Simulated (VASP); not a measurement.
# LaNi2As2: structure and properties in VASP, part 10 of 15

Aim: relax LaNi2As2 with PBEsol + U, compute its properties on that cell and hold them against experiment. The start is a computed cell from the Materials Project.

VASP 6.6.1, plane waves and PAW; the level of theory is named at each step.

Still holding for the runs below: This run allows spin, but its moments start at zero, where symmetry between the spins tends to hold them, which is where the search above led. Its electron count is odd, so without a moment it is a metal by construction. A U on the itinerant d states of such a compound is hard to justify; it moves the bands at the Fermi level.

So far. Step 10 (Density, ELF and potential (PBEsol + U)): In this run the pressure is -0.04 GPa, small enough to go on; single stress components reach 0.11 GPa. Step 11 (Band structure (PBEsol + U)): There is no gap at this level.

### Step 12. Density of states (PBEsol + U)

Level of this step: PBEsol, DFT+U (Ni d 4 eV), zero-moment start; plane waves and PAW (La, Ni, As) (VASP).

A density of states needs more k-points than a total energy, and tetrahedra (ISMEAR = -5) or a smearing that fits the mesh; LORBIT projects the states on the PAW spheres. The mesh is finer than in the run before.

The input, INCAR:

```
SYSTEM = LaNi2As2
PREC = Accurate
ENCUT = 400
EDIFF = 1E-06
NELM = 150
ISMEAR = -5
SIGMA = 0.2
LREAL = .FALSE.
ALGO = Normal
GGA = PS
NBANDS = 38
ISPIN = 2
MAGMOM = 0 -0 -0 0 0
LDAU = .TRUE.
LDAUTYPE = 2
LDAUL = -1 2 -1
LDAUU = 0 4 0
LDAUJ = 0 0 0
LDAUPRINT = 1
LASPH = .TRUE.
LMAXMIX = 6
AMIX = 0.2
BMIX = 1E-04
AMIX_MAG = 0.8
BMIX_MAG = 1E-04
LORBIT = 11
LWAVE = .FALSE.
LCHARG = .FALSE.
KPAR = 8
NEDOS = 2001
```

The input, POSCAR:

```
LaNi2As2
1.0
   -2.0421749731      2.0421749731      4.8893766889
    2.0421749731     -2.0421749731      4.8893766889
    2.0421749731      2.0421749731     -4.8893766889
La Ni As
1 2 2
Direct
    0.0000000000      0.0000000000      0.0000000000
    0.2500000000      0.7500000000      0.5000000000
    0.7500000000      0.2500000000      0.5000000000
    0.6364133079      0.6364133079      0.0000000000
    0.3635866921      0.3635866921      0.0000000000
```

The input, KPOINTS:

```
Automatic mesh
0
Gamma
11 11 11
0 0 0
```

The projector-augmented-wave data sets are La, Ni and As (PBE family, release 64).

Started as:

```bash
$ mpirun -np 8 vasp_std
```

The log of the run:

```text
[... set-up lines as in an earlier step ...]
 entering main loop
       N       E                     dE             d eps       ncg     rms          rms(c)
DAV:   1     0.275672459726E+03    0.27567E+03   -0.12942E+04 21044   0.123E+03
DAV:   2     0.589286528072E+01   -0.26978E+03   -0.23787E+03 19414   0.243E+02
DAV:   3    -0.270622676844E+02   -0.32955E+02   -0.31037E+02 21574   0.102E+02
DAV:   4    -0.288439416659E+02   -0.17817E+01   -0.17577E+01 30278   0.218E+01
DAV:   5    -0.289124978636E+02   -0.68556E-01   -0.68432E-01 28356   0.381E+00    0.145E+01
DAV:   6    -0.283942859872E+02    0.51821E+00   -0.87448E+00 27362   0.387E+01    0.931E+00
DAV:   7    -0.276660022639E+02    0.72828E+00   -0.17726E+00 27358   0.193E+01    0.607E+00
DAV:   8    -0.276670491885E+02   -0.10469E-02   -0.65942E-01 34562   0.683E+00    0.318E+00
DAV:   9    -0.275828993973E+02    0.84150E-01   -0.23131E-01 31142   0.559E+00    0.110E+00
DAV:  10    -0.275734509803E+02    0.94484E-02   -0.35706E-02 28786   0.119E+00    0.679E-01
DAV:  11    -0.275734246253E+02    0.26355E-04   -0.99709E-03 36342   0.721E-01    0.256E-01
DAV:  12    -0.275737129222E+02   -0.28830E-03   -0.23698E-03 29156   0.242E-01    0.173E-01
DAV:  13    -0.275741954154E+02   -0.48249E-03   -0.15922E-03 32008   0.219E-01    0.598E-02
DAV:  14    -0.275742329498E+02   -0.37534E-04   -0.22202E-04 31186   0.656E-02    0.532E-02
DAV:  15    -0.275742685301E+02   -0.35580E-04   -0.90379E-05 31670   0.415E-02    0.403E-02
DAV:  16    -0.275742886012E+02   -0.20071E-04   -0.20872E-04 31988   0.962E-02    0.177E-02
DAV:  17    -0.275742905305E+02   -0.19292E-05   -0.27395E-05 33432   0.388E-02    0.102E-02
DAV:  18    -0.275742908304E+02   -0.29991E-06   -0.28899E-06 23838   0.688E-03
   1 F= -.27574291E+02 E0= -.27574291E+02  d E =0.000000E+00  mag=     0.0000
 -----------------------------------------------------------------------------
|                                                                             |
|           W    W    AA    RRRRR   N    N  II  N    N   GGGG   !!!           |
|           W    W   A  A   R    R  NN   N  II  NN   N  G    G  !!!           |
|           W    W  A    A  R    R  N N  N  II  N N  N  G       !!!           |
|           W WW W  AAAAAA  RRRRR   N  N N  II  N  N N  G  GGG   !            |
|           WW  WW  A    A  R   R   N   NN  II  N   NN  G    G                |
|           W    W  A    A  R    R  N    N  II  N    N   GGGG   !!!           |
|                                                                             |
|     Tetrahedron method does not include variations of the Fermi             |
|     occupations, so forces and stress will be inaccurate. We suggest        |
|     using a different smearing scheme ISMEAR = 1 or 2 for metals in         |
|     relaxations.                                                            |
|                                                                             |
 -----------------------------------------------------------------------------
```

It took 3 min on 8 MPI ranks of Intel Xeon Platinum 8259CL at 2.50GHz (Skylake/Cascade Lake), shared host; peak memory 5 GiB; 21 min of CPU time.

OUTCAR, selected parts (step 12):

```text
   k-points           NKPTS =    126   k-points in BZ     NKDIM =    126   number of bands    NBANDS=     38

   NELECT =      41.0000    total number of electrons

atom =   2  type =  2  l = 2

 onsite density matrix

spin component  1

  0.9215 -0.0000 -0.0000  0.0000 -0.0000
 -0.0000  0.8636 -0.0000 -0.0000  0.0000
 -0.0000 -0.0000  0.8783  0.0000 -0.0000
  0.0000 -0.0000  0.0000  0.8636  0.0000
 -0.0000  0.0000 -0.0000  0.0000  0.8499

spin component  2

 occupancies and eigenvectors

  o =  0.8499  v =  0.0000  0.0000  0.0000  0.0000  0.0000  0.0000  0.0000  0.0000  0.0000  1.0000      0.0000  0.0000  0.0000  0.0000  0.0000  0.0000  0.0000  0.0000  0.0000  0.0000
  o =  0.8499  v =  0.0000 -0.0000 -0.0000 -0.0000  1.0000  0.0000  0.0000  0.0000  0.0000  0.0000      0.0000  0.0000  0.0000  0.0000  0.0000  0.0000  0.0000  0.0000  0.0000  0.0000
  o =  0.8636  v =  0.0000  0.0000  0.0000  0.0000  0.0000  0.0000 -0.9999  0.0000  0.0102  0.0000      0.0000  0.0000  0.0000  0.0000  0.0000  0.0000  0.0000  0.0000  0.0000  0.0000
  o =  0.8636  v =  0.0000  0.0000  0.0000  0.0000  0.0000  0.0000 -0.0102 -0.0000 -0.9999  0.0000      0.0000  0.0000  0.0000  0.0000  0.0000  0.0000  0.0000  0.0000  0.0000  0.0000
  o =  0.8636  v =  0.0000 -0.9054 -0.0000  0.4246  0.0000  0.0000  0.0000  0.0000  0.0000  0.0000      0.0000  0.0000  0.0000  0.0000  0.0000  0.0000  0.0000  0.0000  0.0000  0.0000
  o =  0.8636  v =  0.0000 -0.4246  0.0000 -0.9054 -0.0000  0.0000  0.0000  0.0000  0.0000  0.0000      0.0000  0.0000  0.0000  0.0000  0.0000  0.0000  0.0000  0.0000  0.0000  0.0000
  o =  0.8783  v =  0.0000  0.0000  0.0000  0.0000  0.0000  0.0000  0.0000  1.0000 -0.0000 -0.0000      0.0000  0.0000  0.0000  0.0000  0.0000  0.0000  0.0000  0.0000  0.0000  0.0000
  o =  0.8783  v =  0.0000 -0.0000  1.0000  0.0000  0.0000  0.0000  0.0000  0.0000  0.0000  0.0000      0.0000  0.0000  0.0000  0.0000  0.0000  0.0000  0.0000  0.0000  0.0000  0.0000
  o =  0.9215  v =  1.0000  0.0000  0.0000  0.0000  0.0000  0.0000  0.0000  0.0000  0.0000  0.0000      0.0000  0.0000  0.0000  0.0000  0.0000  0.0000  0.0000  0.0000  0.0000  0.0000
  o =  0.9215  v =  0.0000  0.0000  0.0000  0.0000  0.0000  1.0000  0.0000  0.0000  0.0000  0.0000      0.0000  0.0000  0.0000  0.0000  0.0000  0.0000  0.0000  0.0000  0.0000  0.0000

atom =   3  type =  2  l = 2

 onsite density matrix

spin component  1

  0.9215  0.0000 -0.0000  0.0000 -0.0000
  0.0000  0.8636  0.0000 -0.0000  0.0000
 -0.0000  0.0000  0.8783  0.0000 -0.0000
  0.0000 -0.0000  0.0000  0.8636  0.0000
 -0.0000  0.0000 -0.0000  0.0000  0.8499

spin component  2

 occupancies and eigenvectors

  o =  0.8499  v =  0.0000  0.0000  0.0000  0.0000  0.0000  0.0000  0.0000  0.0000 -0.0000 -1.0000      0.0000  0.0000  0.0000  0.0000  0.0000  0.0000  0.0000  0.0000  0.0000  0.0000
  o =  0.8499  v =  0.0000  0.0000  0.0000 -0.0000 -1.0000  0.0000  0.0000  0.0000  0.0000  0.0000      0.0000  0.0000  0.0000  0.0000  0.0000  0.0000  0.0000  0.0000  0.0000  0.0000
  o =  0.8636  v =  0.0000  0.0000  0.0000  0.0000  0.0000  0.0000 -0.9716 -0.0000 -0.2367 -0.0000      0.0000  0.0000  0.0000  0.0000  0.0000  0.0000  0.0000  0.0000  0.0000  0.0000
  o =  0.8636  v =  0.0000  0.0000  0.0000  0.0000  0.0000  0.0000  0.2367 -0.0000 -0.9716  0.0000      0.0000  0.0000  0.0000  0.0000  0.0000  0.0000  0.0000  0.0000  0.0000  0.0000
  o =  0.8636  v =  0.0000  0.7325  0.0000 -0.6808  0.0000  0.0000  0.0000  0.0000  0.0000  0.0000      0.0000  0.0000  0.0000  0.0000  0.0000  0.0000  0.0000  0.0000  0.0000  0.0000
  o =  0.8636  v =  0.0000 -0.6808 -0.0000 -0.7325  0.0000  0.0000  0.0000  0.0000  0.0000  0.0000      0.0000  0.0000  0.0000  0.0000  0.0000  0.0000  0.0000  0.0000  0.0000  0.0000
  o =  0.8783  v =  0.0000  0.0000  0.0000  0.0000  0.0000  0.0000  0.0000 -1.0000  0.0000 -0.0000      0.0000  0.0000  0.0000  0.0000  0.0000  0.0000  0.0000  0.0000  0.0000  0.0000
  o =  0.8783  v =  0.0000  0.0000 -1.0000  0.0000 -0.0000  0.0000  0.0000  0.0000  0.0000  0.0000      0.0000  0.0000  0.0000  0.0000  0.0000  0.0000  0.0000  0.0000  0.0000  0.0000
  o =  0.9215  v =  1.0000  0.0000  0.0000  0.0000  0.0000  0.0000  0.0000  0.0000  0.0000  0.0000      0.0000  0.0000  0.0000  0.0000  0.0000  0.0000  0.0000  0.0000  0.0000  0.0000
  o =  0.9215  v =  0.0000  0.0000  0.0000  0.0000  0.0000  1.0000  0.0000  0.0000  0.0000  0.0000      0.0000  0.0000  0.0000  0.0000  0.0000  0.0000  0.0000  0.0000  0.0000  0.0000

 E-fermi :   9.2292

 spin component 1
 k-point     1 :       0.0000    0.0000    0.0000
  band No.  band energies     occupation
    ...
     16       7.3552      1.00000
     17       7.3552      1.00000
     18       7.4132      1.00000
     19       7.7760      1.00000
     20       8.3576      1.00000
     21       9.7322     -0.00109
     22       9.7322      0.00000
     23      11.0303      0.00000
     24      11.7869      0.00000
     25      11.8976      0.00000
    ...

 k-point     2 :       0.0909   -0.0000    0.0000
  band No.  band energies     occupation
    ...
     16       7.2922      1.00000
     17       7.3406      1.00000
     18       7.3720      1.00000
     19       7.8815      1.00000
     20       8.3416      1.00000
     21       9.5945     -0.06334
     22       9.7600      0.00000
     23      11.1633      0.00000
     24      11.7857      0.00000
     25      11.8989      0.00000
    ...

  Total       -0.0813466     -0.0813466      0.1557709      0.0000000      0.0000000     -0.0000000
  in kB       -1.5979028     -1.5979028      3.0598309      0.0000000      0.0000000     -0.0000000
  external PRESSURE =      -0.0453249 kB  Pullay stress =       0.0000000 kB

 POSITION                                       TOTAL-FORCE (eV/Angst)
 -----------------------------------------------------------------------------------
      0.00000      0.00000      0.00000         0.000000      0.000000      0.000000
      2.04217      0.00000      2.44469         0.000000      0.000000     -0.000000
      0.00000      2.04217      2.44469         0.000000      0.000000      0.000000
      0.00000      0.00000      6.22333        -0.000000     -0.000000     -0.041476
      0.00000      0.00000      3.55542         0.000000      0.000000      0.041476
 -----------------------------------------------------------------------------------
    total drift:                                0.000000     -0.000000     -0.000000

  FREE ENERGIE OF THE ION-ELECTRON SYSTEM (eV)
  ---------------------------------------------------
  free  energy   TOTEN  =       -27.5742908304 eV

  energy  without entropy=      -27.5742908304  energy(sigma->0) =      -27.57429083

 magnetization (x)
# of ion       s       p       d       f       tot
--------------------------------------------------
    1        0.000  -0.000  -0.000   0.000   0.000
    2        0.000   0.000   0.000   0.000   0.000
    3        0.000   0.000   0.000   0.000   0.000
    4       -0.000  -0.000   0.000   0.000  -0.000
    5       -0.000  -0.000   0.000   0.000  -0.000
--------------------------------------------------
tot          0.000  -0.000  -0.000   0.000   0.000

[... 6 parts as in an earlier step ...]

[... 12 further parts left out ...]
```

With tetrahedra the forces and stress of a metal are not exact derivatives of the energy.

Numbers from this step:

```
irreducible k-points                                 : 126
Fermi energy                                         : 9.229 eV
pressure                                             : -0.004532 GPa
DOS at the Fermi level, one point of the energy grid : 1.911 states/eV/cell
```

The density of states has structure finer than the step of the table below, so its rows give means over 0.5 eV, whole bins alone (the curve runs from -12.0 to 2.56 eV). Peaks (eV: height): total -4.43: 8.22, -2.29: 14.2, -1.11: 9.18, 2.42: 14.4; Ni d -3.25: 4.98, -2.84: 5.61, -2.29: 12.5, -1.11: 6.81; As p -5.88: 0.725, -4.43: 2.12, -3.60: 1.44, -0.83: 0.544; La d -3.25: 0.206, -0.83: 0.537, 0.62: 0.257, 2.28: 0.774.

States under -12.0 eV and over 2.6 eV are left out; both spin channels agree and are summed. The density of states by energy, zero at the Fermi level; means over each step; 7 of 8 lines; values in states/eV/cell:

```tsv
energy (eV)	total	Ni d	La f	As p	La d	Ni p	Ni s
-11.5	0.766	0.0256	4.3e-4	0.00820	0.00337	0.0207	0.0562
-11.0	2.55	0.129	0.00315	0.0352	0.0189	0.131	0.115
-10.5	0.948	0.0687	0.00238	0.0114	0.00410	0.0560	0.0107
-10.0	0	0	0	0	0	0	0
-9.5	0	0	0	0	0	0	0
-9.0	0	0	0	0	0	0	0
-8.5	0	0	0	0	0	0	0
-8.0	0	0	0	0	0	0	0
-7.5	0	0	0	0	0	0	0
-7.0	0	0	0	0	0	0	0
-6.5	0.178	0.0228	3.0e-4	0.0460	0.00615	9.4e-4	0.0217
-6.0	2.37	0.298	0.00689	0.565	0.0615	0.0428	0.377
-5.5	2.67	0.453	0.00795	0.637	0.0486	0.0874	0.327
-5.0	1.68	0.388	0.00597	0.386	0.0357	0.0641	0.148
-4.5	4.73	1.48	0.0141	1.16	0.109	0.246	0.127
-4.0	5.69	2.52	0.0259	1.20	0.125	0.275	0.0795
-3.5	4.69	2.70	0.0199	0.666	0.0942	0.202	0.00995
-3.0	5.24	3.78	0.0166	0.240	0.0893	0.114	0.0192
-2.5	9.64	8.03	0.0263	0.146	0.134	0.106	0.0376
-2.0	8.30	7.15	0.0274	0.120	0.109	0.105	0.0304
-1.5	2.60	1.77	0.0201	0.123	0.0909	0.0799	0.0272
-1.0	6.51	4.24	0.0399	0.413	0.316	0.184	0.105
-0.5	2.80	1.39	0.0581	0.260	0.223	0.127	0.0369
0.0	1.84	0.744	0.0778	0.217	0.169	0.0994	0.0242
0.5	1.98	0.585	0.125	0.327	0.174	0.0940	0.0325
1.0	2.15	0.539	0.257	0.309	0.216	0.0797	0.0489
1.5	1.64	0.306	0.393	0.187	0.176	0.0503	0.0299
2.0	4.15	0.347	2.10	0.129	0.390	0.0926	0.102
```

The finer mesh and the other smearing move the Fermi level by -0.00 eV from the 8×8×8 run, a small shift, which tests the Fermi level alone. Of the states within 0.3 eV of the Fermi level, the largest shares in the PAW spheres are Ni d 40 %, As p 12 % and La d 9 %. The rest lies in smaller channels or between the spheres.

(Part 10 of 15 ends here.)

[Lines on the potential files, build, host, timing and source positions are cut from VASP's logs without a mark.]

[Logs are printed without paths, hosts, clocks, repeated set-up lines and the standing remarks that a program may print on its own settings, such as how far it seeks lower states.]

[Hosts, paths, dates, database ids (printed as entryN), source tags and the programs' standing remarks are cut or masked in the printed files.]

[A measured line is paired with the nearest computed mode of its activity, which favours agreement.]

[In band tables of VASP the shares of atoms and orbitals are scaled to a sum of 1 inside the atoms' spheres.]
